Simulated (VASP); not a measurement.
# CdPt (P4/mmm) in VASP: a series of runs, part 2 of 2

VASP 6.6.1. Earlier steps stand in the parts before.

**5. Relaxation of cell and atoms, PBEsol, target pressure 2 GPa, at which the enthalpy is minimised**

This run uses another cell than the first one, of 17.14 Å³/atom.

File INCAR:

```
ALGO = Normal
EDIFF = 1E-6
EDIFFG = -0.01
ENCUT = 600
GGA = PS
IBRION = 2
ISIF = 3
ISMEAR = -1
LASPH = True
LCHARG = False
LREAL = False
LWAVE = False
NELM = 60
NSW = 80
PREC = Accurate
PSTRESS = 20.0
SIGMA = 0.15
```

File KPOINTS:

```
k-points
0
Gamma
  10 10 8
```

File POSCAR:

```
CdPt
1.0
    2.9854560000      0.0000000000      0.0000000000
    0.0000000000      2.9854560000      0.0000000000
    0.0000000000      0.0000000000      3.8460530000
Cd Pt
1 1
Direct
    0.0000000000      0.0000000000      0.0000000000
    0.5000000000      0.5000000000      0.5000000000
```

Potentials or basis: VASP PAW PBE potentials, release 64 (Cd, Pt).

The run is started by

```bash
> cat potpaw_PBE.64/Cd/POTCAR potpaw_PBE.64/Pt/POTCAR > POTCAR
> mpirun -np 1 vasp_std > vasp.out
```

OUTCAR:

```text
EDIFF = 1E-6
   EDIFFG = -0.01
   ENCUT = 600
   GGA = PS
   IBRION = 2
   ISIF = 3
   ISMEAR = -1
   LASPH = True
   LREAL = False
   NELM = 60
   NSW = 80
   PREC = Accurate
   PSTRESS = 20.0

 ion  position               nearest neighbor table
   1  0.000  0.000  0.000-   2 2.86   2 2.86   2 2.86   2 2.86   2 2.86   2 2.86   2 2.86   2 2.86

   2  0.500  0.500  0.500-   1 2.86   1 2.86   1 2.86   1 2.86   1 2.86   1 2.86   1 2.86   1 2.86

  LATTYP: Found a simple tetragonal cell.
 ALAT       =     2.9854560000
 C/A-ratio  =     1.2882631665

  Lattice vectors:

 A1 = (   2.9854560000,   0.0000000000,   0.0000000000)
 A2 = (   0.0000000000,   2.9854560000,   0.0000000000)
 A3 = (   0.0000000000,   0.0000000000,   3.8460530000)

Analysis of symmetry for initial positions (statically):
=====================================================================
 Subroutine PRICEL returns:
 Original cell was already a primitive cell.

 Routine SETGRP: Setting up the symmetry group for a
 simple tetragonal supercell.

 Subroutine GETGRP returns: Found 16 space group operations
 (whereof 16 operations were pure point group operations)
 out of a pool of 16 trial point group operations.

The static configuration has the point symmetry D_4h.

Analysis of symmetry for dynamics (positions and initial velocities):
=====================================================================
 Subroutine PRICEL returns:
 Original cell was already a primitive cell.

 Routine SETGRP: Setting up the symmetry group for a
 simple tetragonal supercell.

 Subroutine GETGRP returns: Found 16 space group operations
 (whereof 16 operations were pure point group operations)
 out of a pool of 16 trial point group operations.

The dynamic configuration has the point symmetry D_4h.

 Subroutine INISYM returns: Found 16 space group operations
 (whereof 16 operations are pure point group operations),
 and found     1 'primitive' translations

----------------------------------------------------------------------------------------

                                     Primitive cell

  volume of cell :      34.2797

  direct lattice vectors                    reciprocal lattice vectors
     2.985456000  0.000000000  0.000000000     0.334957206  0.000000000  0.000000000
     0.000000000  2.985456000  0.000000000     0.000000000  0.334957206  0.000000000
     0.000000000  0.000000000  3.846053000     0.000000000  0.000000000  0.260006817

  length of vectors
     2.985456000  2.985456000  3.846053000     0.334957206  0.334957206  0.260006817

  position of ions in fractional coordinates (direct lattice)
     0.000000000  0.000000000  0.000000000
     0.500000000  0.500000000  0.500000000

  ion indices of the primitive-cell ions
   primitive index   ion index
                 1           1
                 2           2

----------------------------------------------------------------------------------------

 KPOINTS: k-points

Automatic generation of k-mesh.
 Grid dimensions read from file:
 generate k-points for:   10   10    8

 Generating k-lattice:

[... 51 lines left out ...]
 SYSTEM =  unknown system
   PREC   = accura    normal or accurate (medium, high low for compatibility)
   ISTART =      0    job   : 0-new  1-cont  2-samecut
   ICHARG =      2    charge: 1-file 2-atom 10-const
   ISPIN  =      1    spin polarized calculation?
   LNONCOLLINEAR =      F non collinear calculations
   LSORBIT =      F    spin-orbit coupling
   LASPH  =      T    aspherical Exc in radial PAW
   ENCUT  =  600.0 eV  44.10 Ry    6.64 a.u.   5.96  5.96  7.68*2*pi/ulx,y,z
   NELM   =     60;   NELMIN=  2; NELMDL= -5     # of ELM steps
   EDIFF  = 0.1E-05   stopping-criterion for ELM
   LREAL  =      F    real-space projection
   EDIFFG = -.1E-01   stopping-criterion for IOM
   NSW    =     80    number of steps for IOM
   IBRION =      2    ionic relax: 0-MD 1-quasi-New 2-CG
   NFREE  =      1    steps in history (QN), initial steepest desc. (CG)
   ISIF   =      3    stress and relaxation
   ISYM   =      2    0-nonsym 1-usesym 2-fastsym
   POTIM  = 0.5000    time-step for ionic-motion
   TEBEG  =    0.0;   TEEND  =   0.0 temperature during run
   PSTRESS=   20.0 pullay stress
   NELECT =      22.0000    total number of electrons
   NUPDOWN=      -1.0000    fix difference up-down
   EMIN   =  10.00;   EMAX   =-10.00  energy-range for DOS
   EFERMI =   0.00;   METHOD = LEGACY
   ISMEAR =    -1;   SIGMA  =   0.15  broadening in eV -4-tet -1-fermi 0-gaus
   EFERMI_NEDOS =   21; number of points for ismear=-14 and -15
   IALGO  =     38    algorithm
   IMIX   =      4    mixing-type and parameters
     AMIX     =   0.40;   BMIX     =  1.00
     AMIX_MAG =   1.60;   BMIX_MAG =  1.00
  volume/ion in A,a.u.               =      17.14       115.67
  Fermi-wavevector in a.u.,A,eV,Ry     =   1.412115  2.668511 27.130968  1.994070
  Thomas-Fermi vector in A             =   2.533897
   LORBIT       =      0    0 simple, 1 ext, 2 COOP (PROOUT), +10 PAW based schemes
   GGA     = PS    functional components
   LHFCALC =     F    Hartree Fock is set to
   AEXX    =    0.0000 exact exchange contribution
   IVDW    =     0    specifies the selected vdW correction
   LEPSILON=     F    determine dielectric tensor
   LRPA    =     F    only Hartree local field effects (RPA)
 conjugate gradient relaxation of ions
 non-spin polarized calculation
  energy-cutoff  :      600.00
  volume of cell :       34.28
 maximum number of plane-waves:      1176
 NGX is ok and might be reduce to    24
   NGX = 11   NGY = 11   NGZ = 15

--------------------------------------- Ionic step        1  -------------------------------------------

 number of electron      22.0000005 magnetization

 Free energy of the ion-electron system (eV)
  ---------------------------------------------------
  ext. energy  EPLUGINS =         0.00000000
  ---------------------------------------------------
  free energy    TOTEN  =        -8.79358228 eV

  energy without entropy =       -8.75257613  energy(sigma->0) =       -8.77307920

------------------------ aborting loop because EDIFF is reached ----------------------------------------

  FORCE on cell =-STRESS in cart. coord.  units (eV):
  Direction    XX          YY          ZZ          XY          YZ          ZX
  --------------------------------------------------------------------------------------
  -------------------------------------------------------------------------------------
  Total       -0.8852732     -0.8852732     -0.6317261      0.0000000      0.0000000      0.0000000
  in kB      -41.3762632    -41.3762632    -29.5258744      0.0000000      0.0000000      0.0000000
  external PRESSURE =     -57.4261336 kB  Pullay stress =      20.0000000 kB
[... 215 lines left out ...]
--------------------------------------- Ionic step        7  -------------------------------------------

 number of electron      21.9999995 magnetization

 Free energy of the ion-electron system (eV)
  ---------------------------------------------------
  ext. energy  EPLUGINS =         0.00000000
  ---------------------------------------------------
  free energy    TOTEN  =        -8.80258978 eV

  energy without entropy =       -8.76203476  energy(sigma->0) =       -8.78231227

 E-fermi :   6.7256     XC(G=0): -12.8723

 val. band max:        6.7255595674   @ k =   0.5000   0.1000   0.5000
 cond. band min:       6.7474586449   @ k =   0.5000   0.2000   0.2500
 fundamental gap:      0.0218990775
 Fermi energy:         6.7256022982

 k-point     1 :       0.0000    0.0000    0.0000
  band No.  band energies     occupation
      1      -3.0473      2.00000
      2      -2.8059      2.00000
      3      -2.5372      2.00000
      4      -1.5546      2.00000
      5      -1.5546      2.00000
      6      -1.1968      2.00000
      7       2.5500      2.00000
      8       3.1613      2.00000
      9       5.3839      1.99974
     10       5.3839      1.99974
     11       5.9412      1.98934
     12       8.2091      0.00010
     13      14.0741      0.00000
     14      15.6508      0.00000
[... 401 lines left out ...]
      2      -2.1906      2.00000
      3      -2.1265      2.00000
      4      -1.5670      2.00000
      5      -1.4906      2.00000
      6      -1.3555      2.00000
      7       2.7289      2.00000
      8       3.3930      2.00000
      9       3.9420      2.00000
     10       5.1704      1.99994
     11       5.4601      1.99957
     12       9.2221      0.00000
     13      11.9225      0.00000
     14      16.1780      0.00000
     15      17.4928      0.00000

 [... further k-points ...]

------------------------ aborting loop because EDIFF is reached ----------------------------------------

  FORCE on cell =-STRESS in cart. coord.  units (eV):
  Direction    XX          YY          ZZ          XY          YZ          ZX
  --------------------------------------------------------------------------------------
  -------------------------------------------------------------------------------------
  Total        0.4297114      0.4297114      0.4289209      0.0000000      0.0000000      0.0000000
  in kB       20.8207126     20.8207126     20.7824133      0.0000000      0.0000000      0.0000000
  external PRESSURE =       0.8079462 kB  Pullay stress =      20.0000000 kB
[... 21 lines left out ...]
  energy  without entropy=       -8.7620347615  energy(sigma->0) =       -8.78231227

  enthalpy is  TOTEN    =        -8.3898168115 eV   P V=        0.4127729652

 reached required accuracy - stopping structural energy minimisation
```

CONTCAR:

```text
CdPt
   1.00000000000000
     2.9297523693348273    0.0000000000000000    0.0000000000000000
     0.0000000000000000    2.9297523693348273   -0.0000000000000000
     0.0000000000000000    0.0000000000000000    3.8523878427576488
  Cd              Pt
     1     1
Direct
     0.0000000000000000    0.0000000000000000    0.0000000000000000
     0.5000000000000000    0.5000000000000000    0.5000000000000000

  0.00000000E+00  0.00000000E+00  0.00000000E+00
  0.00000000E+00  0.00000000E+00  0.00000000E+00
```

Wall time 66 s (1 thread of Intel Xeon 6975P-C (Granite Rapids), shared host); peak memory 0.22 GiB.

Results:

```
Free energy                                                : -8.8026 eV
Relaxed volume                                             : 16.53 Å³/atom
Relaxed cell                                               : a = 2.930 Å, b = 2.930 Å, c = 3.852 Å, α = 90.00°, β = 90.00°, γ = 90.00°
Space group after relaxing (to 0.1 Å)                      : P4/mmm (No. 123)
Energy change on relaxing (the run minimises the enthalpy) : -4.5 meV/atom
Ionic steps                                                : 7
Pressure after relaxing                                    : 2.1 GPa
Band gap on the k mesh                                     : zero (bands 11 and 12 overlap by 5.59 eV)
```

The path:
```csv
step,energy change (eV),largest force (eV/Å),pressure (GPa),volume (Å³)
1,0.0000,0.0000,-3.74,34.28
2,0.0731,0.0000,13.39,31.32
3,-0.0078,0.0000,1.99,33.10
4,-0.0075,0.0000,2.10,33.07
5,-0.0083,0.0000,2.07,33.07
6,-0.0090,0.0000,2.09,33.07
7,-0.0090,0.0000,2.08,33.07
```

Final structure:
```
Cd Pt
1.0
     2.92975    0.00000    0.00000
     0.00000    2.92975    0.00000
     0.00000    0.00000    3.85239
Cd Pt
1 1
Direct
  0.00000 0.00000 0.00000
  0.50000 0.50000 0.50000
```

Caveat: the cell is relaxed towards a set pressure, so the run minimises the enthalpy, not the energy; the PAW data sets were made with another functional, which shifts forces and pressure a little; spin-orbit coupling is left out, which moves the levels of the heavy elements.

**6. The runs side by side**

```csv
task,cell,cutoff (eV),gap on the mesh (eV),pressure (GPa)
single point,"a = 2.953, b = 2.953, c = 3.864 Å, 2 atoms",520,none,-1.0
relaxation of cell and atoms,"relaxed to -2 GPa from a = 2.985, b = 2.985, c = 3.846 Å, 2 atoms",600,none,-2.0
relaxation of cell and atoms,"relaxed from a = 2.985, b = 2.985, c = 3.846 Å, 2 atoms",600,none,0.0
relaxation of cell and atoms,"relaxed to 2 GPa from a = 2.985, b = 2.985, c = 3.846 Å, 2 atoms",600,none,2.1
```

Alike in all rows: level PBEsol; potentials or basis VASP PAW PBE potentials, release 64 (Cd, Pt); no spin polarisation; k mesh 10 × 10 × 8; smearing fermi-dirac 0.15 eV.

Caveats: the PAW data sets were made with another functional, which shifts forces and pressure a little; spin-orbit coupling is left out, which moves the levels of the heavy elements; the cell is relaxed towards a set pressure, so the run minimises the enthalpy, not the energy (at least some runs).

Total energies depend on the potentials used, so only differences within one code and one set of settings carry meaning.
